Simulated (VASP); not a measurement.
# Re2C (P6_3/mmc) in VASP: a series of runs

Runs on Re2C. Level: r2SCAN. Tasks: single point.

Everything below comes from runs of VASP 6.6.1. Logs are shortened: lines on timing, memory, paths and dates and some standing lists are left out, and cuts for length are marked.

**1. The cell of the first run**

The structure is hexagonal, space group P6_3/mmc (No. 194). Conventional cell: a = 2.783 Å, b = 2.783 Å, c = 9.677 Å, α = 90.00°, β = 90.00°, γ = 120.00°. Re (site symmetry 3m) has 3 C at 2.11 Å and 10 Re at 2.64 to 2.78 Å within 2.8 Å. C (site symmetry -6m2) has 6 Re at 2.11 Å and 6 C at 2.78 Å within 2.8 Å.

**2. Single point, r2SCAN (10.82 Å³/atom)**

File POSCAR:

```
Re2C
1.0
    2.7833973342      0.0000000000      0.0000000000
   -1.3916986671      2.4104928003      0.0000000000
    0.0000000000      0.0000000000      9.6773160572
Re C
4 2
Direct
    0.3333333333      0.6666666667      0.6080421779
    0.6666666667      0.3333333333      0.1080421779
    0.6666666667      0.3333333333      0.3919578221
    0.3333333333      0.6666666667      0.8919578221
    0.3333333333      0.6666666667      0.2500000000
    0.6666666667      0.3333333333      0.7500000000
```

File INCAR.step1:

```
SYSTEM = Re2C
PREC = Accurate ; ENCUT = 520
ISMEAR = 0 ; SIGMA = 0.1
LREAL = .FALSE. ; LASPH = .TRUE.
NELM = 100 ; NBANDS = 27
GGA = PE ; ALGO = Normal
EDIFF = 1E-4 ; LWAVE = .TRUE.
LCHARG = .FALSE.
```

File INCAR.step2:

```
SYSTEM = Re2C
PREC = Accurate ; ENCUT = 520
EDIFF = 1E-7 ; ISMEAR = 0
SIGMA = 0.1 ; LREAL = .FALSE.
LASPH = .TRUE. ; NELM = 100
ALGO = Normal ; ISIF = 2
LWAVE = .FALSE. ; LCHARG = .FALSE.
METAGGA = R2SCAN ; LMIXTAU = .TRUE.
NBANDS = 27 ; ISTART = 1
```

File KPOINTS:

```
Automatic mesh
0
G
  12 12 4
  0 0 0
```

Potentials or basis: VASP PAW PBE potentials, release 64 (Re, C).

On the command line:

```console
cat potpaw_PBE.64/Re/POTCAR potpaw_PBE.64/C/POTCAR > POTCAR
cp INCAR.step1 INCAR
mpirun -np 1 vasp_std > vasp.out
cp INCAR.step2 INCAR
mpirun -np 1 vasp_std > vasp.out
```

OUTCAR:

```text
SYSTEM = Re2C
   PREC = Accurate
   ENCUT = 520
   EDIFF = 1E-7
   ISMEAR = 0
   LREAL = .FALSE.
   LASPH = .TRUE.
   NELM = 100
   ISIF = 2
   METAGGA = R2SCAN
   ISTART = 1

 ion  position               nearest neighbor table
   1  0.333  0.667  0.608-   6 2.11   6 2.11   6 2.11   3 2.64   3 2.64   3 2.64   4 2.75
   2  0.667  0.333  0.108-   5 2.11   5 2.11   5 2.11   4 2.64   4 2.64   4 2.64   3 2.75
   3  0.667  0.333  0.392-   5 2.11   5 2.11   5 2.11   1 2.64   1 2.64   1 2.64   2 2.75
   4  0.333  0.667  0.892-   6 2.11   6 2.11   6 2.11   2 2.64   2 2.64   2 2.64   1 2.75
   5  0.333  0.667  0.250-   2 2.11   3 2.11   2 2.11   3 2.11   2 2.11   3 2.11
   6  0.667  0.333  0.750-   1 2.11   4 2.11   1 2.11   4 2.11   1 2.11   4 2.11

  LATTYP: Found a hexagonal cell.
 ALAT       =     2.7833973342
 C/A-ratio  =     3.4768000739

  Lattice vectors:

 A1 = (   2.7833973342,   0.0000000000,   0.0000000000)
 A2 = (  -1.3916986671,   2.4104928003,   0.0000000000)
 A3 = (   0.0000000000,   0.0000000000,   9.6773160572)

Analysis of symmetry for initial positions (statically):
=====================================================================
 Subroutine PRICEL returns:
 Original cell was already a primitive cell.

 Routine SETGRP: Setting up the symmetry group for a
 hexagonal supercell.

 Subroutine GETGRP returns: Found 24 space group operations
 (whereof 12 operations were pure point group operations)
 out of a pool of 24 trial point group operations.

The static configuration has the point symmetry D_3d.
 The point group associated with its full space group is D_6h.

Analysis of symmetry for dynamics (positions and initial velocities):
=====================================================================
 Subroutine PRICEL returns:
 Original cell was already a primitive cell.

 Routine SETGRP: Setting up the symmetry group for a
 hexagonal supercell.

 Subroutine GETGRP returns: Found 24 space group operations
 (whereof 12 operations were pure point group operations)
 out of a pool of 24 trial point group operations.

The dynamic configuration has the point symmetry D_3d.
 The point group associated with its full space group is D_6h.

 Subroutine INISYM returns: Found 24 space group operations
 (whereof 12 operations are pure point group operations),
 and found     1 'primitive' translations

----------------------------------------------------------------------------------------

                                     Primitive cell

  volume of cell :      64.9286

  direct lattice vectors                    reciprocal lattice vectors
     2.783397334  0.000000000  0.000000000     0.359273176  0.207426465  0.000000000
    -1.391698667  2.410492800  0.000000000     0.000000000  0.414852930  0.000000000
     0.000000000  0.000000000  9.677316057     0.000000000  0.000000000  0.103334436

  length of vectors
     2.783397334  2.783397334  9.677316057     0.414852930  0.414852930  0.103334436

  position of ions in fractional coordinates (direct lattice)
     0.333333333  0.666666667  0.608042178
     0.666666667  0.333333333  0.108042178
     0.666666667  0.333333333  0.391957822
     0.333333333  0.666666667  0.891957822
     0.333333333  0.666666667  0.250000000
     0.666666667  0.333333333  0.750000000

  ion indices of the primitive-cell ions
   primitive index   ion index
                 1           1
                 2           2
                 3           3
                 4           4
                 5           5
                 6           6

----------------------------------------------------------------------------------------

 KPOINTS: Automatic mesh

Automatic generation of k-mesh.
 Grid dimensions read from file:
 generate k-points for:   12   12    4

 Generating k-lattice:

  Cartesian coordinates                     Fractional coordinates (reciprocal lattice)
     0.029939431  0.017285539  0.000000000     0.083333333 -0.000000000  0.000000000
     0.000000000  0.034571077  0.000000000     0.000000000  0.083333333  0.000000000
[... 47 lines left out ...]
  energy-cutoff  :      520.00
  volume of cell :       64.93
 maximum number of plane-waves:      1764
 NGX is ok and might be reduce to    24
   NGX = 11   NGY = 11   NGZ = 35

 number of electron      36.0000001 magnetization

 Free energy of the ion-electron system (eV)
  ---------------------------------------------------
  ext. energy  EPLUGINS =         0.00000000
  ---------------------------------------------------
  free energy    TOTEN  =      -229.60820155 eV

  energy without entropy =     -229.60490464  energy(sigma->0) =     -229.60655310

 E-fermi :   9.5613     XC(G=0): -15.3558

 val. band max:        9.5307319382   @ k =   0.2500   0.2500   0.2500
 cond. band min:       9.6483195261   @ k =   0.3333   0.0000   0.0000
 fundamental gap:      0.1175875879
 Fermi energy:         9.5612925539

 k-point     1 :       0.0000    0.0000    0.0000
  band No.  band energies     occupation
      1      -6.3405      2.00000
      2      -5.5785      2.00000
      3      -1.0534      2.00000
      4       0.2719      2.00000
      5       2.7705      2.00000
      6       3.5278      2.00000
[... 19 lines left out ...]
     26      12.4697      0.00000
     27      14.2293      0.00000

 k-point     2 :       0.0833    0.0000    0.0000
  band No.  band energies     occupation
      1      -6.1632      2.00000
      2      -5.4659      2.00000
      3      -0.7594      2.00000
      4       0.5189      2.00000
      5       2.9234      2.00000
      6       3.3436      2.00000
[... 19 lines left out ...]
     26      13.1788      0.00000
     27      14.1815      0.00000

 k-point     3 :       0.1667    0.0000    0.0000
  band No.  band energies     occupation
      1      -5.6763      2.00000
      2      -5.1607      2.00000
      3       0.0481      2.00000
      4       1.1434      2.00000
      5       2.5151      2.00000
      6       3.3796      2.00000
[... 594 lines left out ...]
      1      -4.9682      2.00000
      2      -4.7813      2.00000
      3       1.0824      2.00000
      4       1.3143      2.00000
      5       2.0450      2.00000
      6       3.0099      2.00000
[... 19 lines left out ...]
     26      14.7524      0.00000
     27      15.0054      0.00000

 k-point    24 :       0.3333    0.0000    0.2500
  band No.  band energies     occupation
      1      -4.3584      2.00000
      2      -4.2746      2.00000
      3       0.7767      2.00000
      4       1.4211      2.00000
      5       1.8616      2.00000
      6       2.2483      2.00000
[... 19 lines left out ...]
     26      14.7554      0.00000
     27      15.7064      0.00000

 [... further k-points ...]

------------------------ aborting loop because EDIFF is reached ----------------------------------------

  FORCE on cell =-STRESS in cart. coord.  units (eV):
  Direction    XX          YY          ZZ          XY          YZ          ZX
  --------------------------------------------------------------------------------------
  -------------------------------------------------------------------------------------
  Total       13.2560202     13.2560202     13.4674279      0.0000000      0.0000000      0.0000000
  in kB      327.1054409    327.1054409    332.3221353      0.0000000      0.0000000      0.0000000
  external PRESSURE =     328.8443390 kB  Pullay stress =       0.0000000 kB

 VOLUME and BASIS-vectors are now :
 -----------------------------------------------------------------------------
  energy-cutoff  :      520.00
  volume of cell :       64.93
      direct lattice vectors                 reciprocal lattice vectors
     2.783397334  0.000000000  0.000000000     0.359273176  0.207426465  0.000000000
    -1.391698667  2.410492800  0.000000000     0.000000000  0.414852930  0.000000000
     0.000000000  0.000000000  9.677316057     0.000000000  0.000000000  0.103334436

 POSITION                                       TOTAL-FORCE (eV/Angst)
 -----------------------------------------------------------------------------------
     -0.00000      1.60700      5.88422         0.000000     -0.000000     -0.234229
      1.39170      0.80350      1.04556         0.000000     -0.000000     -0.234229
      1.39170      0.80350      3.79310         0.000000      0.000000      0.234229
     -0.00000      1.60700      8.63176         0.000000     -0.000000      0.234229
     -0.00000      1.60700      2.41933         0.000000      0.000000      0.000000
      1.39170      0.80350      7.25799        -0.000000     -0.000000      0.000000
 -----------------------------------------------------------------------------------
    total drift:                               -0.000000      0.000000     -0.000000

  FREE ENERGIE OF THE ION-ELECTRON SYSTEM (eV)
  ---------------------------------------------------
  free  energy   TOTEN  =      -229.6082015535 eV

  energy  without entropy=     -229.6049046449  energy(sigma->0) =     -229.60655310
```

It took 6.1 min on 1 thread of AMD EPYC 9R45 (Zen 5), shared host; peak memory 0.23 GiB.

Results:

```
Free energy            : -229.6082 eV
Pressure               : 32.9 GPa
Largest force          : 0.234 eV/Å
Band gap on the k mesh : zero (bands 18 and 19 overlap by 3.69 eV)
```

Forces on the atoms (eV/Å):
```
Re   0.000  0.000 -0.234
Re   0.000  0.000 -0.234
Re   0.000  0.000  0.234
Re   0.000  0.000  0.234
C    0.000  0.000  0.000
C    0.000  0.000  0.000
```

Caveat: the cell stands under pressure; the PAW data sets were made with another functional, which shifts forces and pressure a little; spin-orbit coupling is left out, which moves the levels of the heavy elements.

**3. Single point, r2SCAN (11.17 Å³/atom)**

This run uses another cell than the first one, of 11.17 Å³/atom.

File POSCAR:

```
Re2C
1.0
    2.8153093218      0.0000000000      0.0000000000
   -1.4076546609      2.4381293922      0.0000000000
    0.0000000000      0.0000000000      9.7610600169
Re C
4 2
Direct
    0.3333333333      0.6666666667      0.6081558938
    0.6666666667      0.3333333333      0.1081558938
    0.6666666667      0.3333333333      0.3918441062
    0.3333333333      0.6666666667      0.8918441062
    0.3333333333      0.6666666667      0.2500000000
    0.6666666667      0.3333333333      0.7500000000
```

File INCAR.step1:

```
PREC = Accurate ; ENCUT = 520
ISMEAR = 0 ; SIGMA = 0.1
LREAL = False ; LASPH = True
NELM = 80 ; NBANDS = 27
GGA = PE ; ALGO = Normal
EDIFF = 1E-4 ; LWAVE = True
LCHARG = False
```

File INCAR.step2:

```
PREC = Accurate ; ENCUT = 520
EDIFF = 1E-6 ; ISMEAR = 0
SIGMA = 0.1 ; LREAL = False
LASPH = True ; NELM = 80
ALGO = Normal ; ISIF = 2
LWAVE = False ; LCHARG = False
METAGGA = R2SCAN ; LMIXTAU = True
NBANDS = 27 ; ISTART = 1
```

File KPOINTS:

```
regular mesh
0
Gamma
  12 12 4
```

Potentials or basis: VASP PAW PBE potentials, release 64 (Re, C).

On the command line:

```console
cat potpaw_PBE.64/Re/POTCAR potpaw_PBE.64/C/POTCAR > POTCAR
cp INCAR.step1 INCAR
mpirun -np 1 vasp_std > vasp.out
cp INCAR.step2 INCAR
mpirun -np 1 vasp_std > vasp.out
```

Wall time 5.4 min (1 thread of AMD EPYC 9R45 (Zen 5), shared host); peak memory 0.24 GiB.

Results (log left out):

```yaml
Free_energy: -229.9227 eV
Pressure: 16.2 GPa
Largest_force: 0.209 eV/Å
Band_gap_on_the_k_mesh: zero (bands 18 and 19 overlap by 3.50 eV)
```

Forces in eV/Å, atoms in the order of the input:
```
Re   0.000  0.000 -0.209
Re   0.000  0.000 -0.209
Re   0.000  0.000  0.209
Re   0.000  0.000  0.209
C    0.000  0.000  0.000
C    0.000  0.000  0.000
```

Stress tensor (GPa, compression positive):
```
16.01  0.00  0.00
 0.00 16.01  0.00
 0.00  0.00 16.46
```

Levels at points of the mesh, in eV from the Fermi level:
```
           k point  band 14  band 15  band 16  band 17  band 18  band 19  band 20  band 21  band 22  band 23
(0.00, 0.00, 0.00)    -2.19    -2.19    -2.08    -2.08    -2.00     0.34     0.41     0.41     0.59     0.59
(0.50, 0.00, 0.00)    -1.77    -1.58    -1.08    -0.20     1.97     2.22     3.02     3.32     3.52     3.59
(0.00, 0.00, 0.50)    -2.32    -2.32    -2.32    -1.19    -1.19    -1.19    -1.19     1.02     1.02     2.05
(0.50, 0.00, 0.50)    -2.82    -0.74    -0.74    -0.19    -0.19     2.87     2.87     3.44     3.44     4.05
```

Caveat: the cell stands under pressure; the PAW data sets were made with another functional, which shifts forces and pressure a little; spin-orbit coupling is left out, which moves the levels of the heavy elements.

**4. Single point, r2SCAN**

This run uses another cell than the first one, of 11.51 Å³/atom.

File POSCAR:

```
Re2C
1.0
    2.8467321725      0.0000000000      0.0000000000
   -1.4233660862      2.4653423792      0.0000000000
    0.0000000000      0.0000000000      9.8420205228
Re C
4 2
Direct
    0.3333333333      0.6666666667      0.6082689111
    0.6666666667      0.3333333333      0.1082689111
    0.6666666667      0.3333333333      0.3917310889
    0.3333333333      0.6666666667      0.8917310889
    0.3333333333      0.6666666667      0.2500000000
    0.6666666667      0.3333333333      0.7500000000
```

File INCAR.step1:

```
PREC = Accurate
ENCUT = 520
ISMEAR = 0
SIGMA = 0.1
LREAL = False
LASPH = True
NELM = 80
NBANDS = 27
GGA = PE
ALGO = Normal
EDIFF = 1E-4
LWAVE = True
LCHARG = False
```

File INCAR.step2:

```
PREC = Accurate
ENCUT = 520
EDIFF = 1E-6
ISMEAR = 0
SIGMA = 0.1
LREAL = False
LASPH = True
NELM = 80
ALGO = Normal
ISIF = 2
LWAVE = False
LCHARG = True
METAGGA = R2SCAN
LMIXTAU = True
LELF = True
LVHAR = True
NBANDS = 27
ISTART = 1
```

KPOINTS is that of step 3.

On the command line:

```console
cat potpaw_PBE.64/Re/POTCAR potpaw_PBE.64/C/POTCAR > POTCAR
cp INCAR.step1 INCAR
mpirun -np 1 vasp_std > vasp.out
cp INCAR.step2 INCAR
mpirun -np 1 vasp_std > vasp.out
```

It took 5.9 min on 1 thread of AMD EPYC 9R45 (Zen 5), shared host; peak memory 0.24 GiB.

The run converged. Its results:

* Free energy: -230.0378 eV
* Pressure: 2.0 GPa
* Largest force: 0.180 eV/Å
* Band gap on the k mesh: zero (bands 18 and 19 overlap by 3.33 eV)

Forces on the atoms (eV/Å):
```
Re   0.000  0.000 -0.180
Re   0.000  0.000 -0.180
Re   0.000  0.000  0.180
Re   0.000  0.000  0.180
C    0.000  0.000  0.000
C    0.000  0.000  0.000
```

Stress tensor (GPa, compression positive):
```
1.83 0.00 0.00
0.00 1.83 0.00
0.00 0.00 2.21
```

Levels at points of the mesh, in eV from the Fermi level:
| k point | band 15 | band 16 | band 17 | band 18 | band 19 | band 20 | band 21 | band 22 |
| --- | --- | --- | --- | --- | --- | --- | --- | --- |
| (0.00, 0.00, 0.00) | -2.11 | -1.99 | -1.99 | -1.94 | 0.39 | 0.39 | 0.40 | 0.56 |
| (0.50, 0.00, 0.00) | -1.51 | -1.07 | -0.20 | 1.87 | 2.12 | 2.86 | 3.14 | 3.39 |
| (0.00, 0.00, 0.50) | -2.22 | -2.22 | -1.14 | -1.14 | -1.14 | -1.14 | 1.06 | 1.06 |
| (0.50, 0.00, 0.50) | -0.73 | -0.73 | -0.18 | -0.18 | 2.72 | 2.72 | 3.26 | 3.26 |

Caveat: the PAW data sets were made with another functional, which shifts forces and pressure a little; spin-orbit coupling is left out, which moves the levels of the heavy elements.

**5. Single point, r2SCAN (11.86 Å³/atom)**

This run uses another cell than the first one, of 11.86 Å³/atom.

File POSCAR:

```
Re2C
1.0
    2.8776810364      0.0000000000      0.0000000000
   -1.4388405182      2.4921448815      0.0000000000
    0.0000000000      0.0000000000      9.9204049521
Re C
4 2
Direct
    0.3333333333      0.6666666667      0.6083877485
    0.6666666667      0.3333333333      0.1083877485
    0.6666666667      0.3333333333      0.3916122515
    0.3333333333      0.6666666667      0.8916122515
    0.3333333333      0.6666666667      0.2500000000
    0.6666666667      0.3333333333      0.7500000000
```

File INCAR.step1:

```
SYSTEM = Re2C
  PREC = Accurate
  ENCUT = 520
  ISMEAR = 0
  SIGMA = 0.1
  LREAL = .FALSE.
  LASPH = .TRUE.
  NELM = 60
  NBANDS = 27
  GGA = PE
  ALGO = Normal
  EDIFF = 1E-4
  LWAVE = .TRUE.
  LCHARG = .FALSE.
```

File INCAR.step2:

```
SYSTEM = Re2C
  PREC = Accurate
  ENCUT = 520
  EDIFF = 1E-6
  ISMEAR = 0
  SIGMA = 0.1
  LREAL = .FALSE.
  LASPH = .TRUE.
  NELM = 60
  ALGO = Normal
  ISIF = 2
  LWAVE = .FALSE.
  LCHARG = .FALSE.
  METAGGA = R2SCAN
  LMIXTAU = .TRUE.
  NBANDS = 27
  ISTART = 1
```

File KPOINTS:

```
Automatic mesh
0
G
  12 12 4
  0 0 0
```

On the command line:

```console
cat potpaw_PBE.64/Re/POTCAR potpaw_PBE.64/C/POTCAR > POTCAR
cp INCAR.step1 INCAR
mpirun -np 1 vasp_std > vasp.out
cp INCAR.step2 INCAR
mpirun -np 1 vasp_std > vasp.out
```

Run time: 6 min. Hardware: 1 thread of AMD EPYC 9R45 (Zen 5), shared host; peak memory 0.24 GiB.

It converged, with:

```
Free energy            : -229.9836 eV
Pressure               : -10.1 GPa
Largest force          : 0.154 eV/Å
Band gap on the k mesh : zero (bands 18 and 19 overlap by 3.15 eV)
```

Forces in eV/Å, atoms in the order of the input:
```
Re   0.000  0.000 -0.154
Re   0.000  0.000 -0.154
Re   0.000  0.000  0.154
Re   0.000  0.000  0.154
C    0.000  0.000  0.000
C    0.000  0.000  0.000
```

Stress tensor (GPa, compression positive):
```
-10.20   0.00   0.00
  0.00 -10.20   0.00
  0.00   0.00  -9.87
```

Levels at points of the mesh, in eV from the Fermi level:
```csv
k point,band 14,band 15,band 16,band 17,band 18,band 19,band 20,band 21,band 22,band 23
"(0.00, 0.00, 0.00)",-2.05,-2.05,-1.91,-1.91,-1.89,0.37,0.37,0.47,0.54,0.54
"(0.50, 0.00, 0.00)",-1.72,-1.45,-1.06,-0.19,1.77,2.03,2.70,2.98,3.23,3.26
"(0.00, 0.00, 0.50)",-2.13,-2.13,-2.13,-1.10,-1.10,-1.10,-1.10,1.10,1.10,1.87
"(0.50, 0.00, 0.50)",-2.69,-0.71,-0.71,-0.17,-0.17,2.57,2.57,3.09,3.09,3.68
```

Caveat: the cell stands under tension; the PAW data sets were made with another functional, which shifts forces and pressure a little; spin-orbit coupling is left out, which moves the levels of the heavy elements.

**6. The runs side by side**

```csv
cell,gap on the mesh (eV),pressure (GPa),largest force (eV/Å)
"a = 2.783, b = 2.783, c = 9.677 Å, angles 90.0, 90.0, 120.0°, 6 atoms",none,32.9,0.23
"a = 2.815, b = 2.815, c = 9.761 Å, angles 90.0, 90.0, 120.0°, 6 atoms",none,16.2,0.21
"a = 2.847, b = 2.847, c = 9.842 Å, angles 90.0, 90.0, 120.0°, 6 atoms",none,2.0,0.18
"a = 2.878, b = 2.878, c = 9.920 Å, angles 90.0, 90.0, 120.0°, 6 atoms",none,-10.1,0.15
```

Alike in all rows: task single point; level r2SCAN; potentials or basis VASP PAW PBE potentials, release 64 (Re, C); no spin polarisation; k mesh 12 × 12 × 4; cutoff (eV) 520; smearing gaussian 0.1 eV.

Caveats: the PAW data sets were made with another functional, which shifts forces and pressure a little; spin-orbit coupling is left out, which moves the levels of the heavy elements; the cell stands under pressure (at least some runs); the cell stands under tension (at least some runs).

Absolute energies hang on the potentials; compare differences alone.
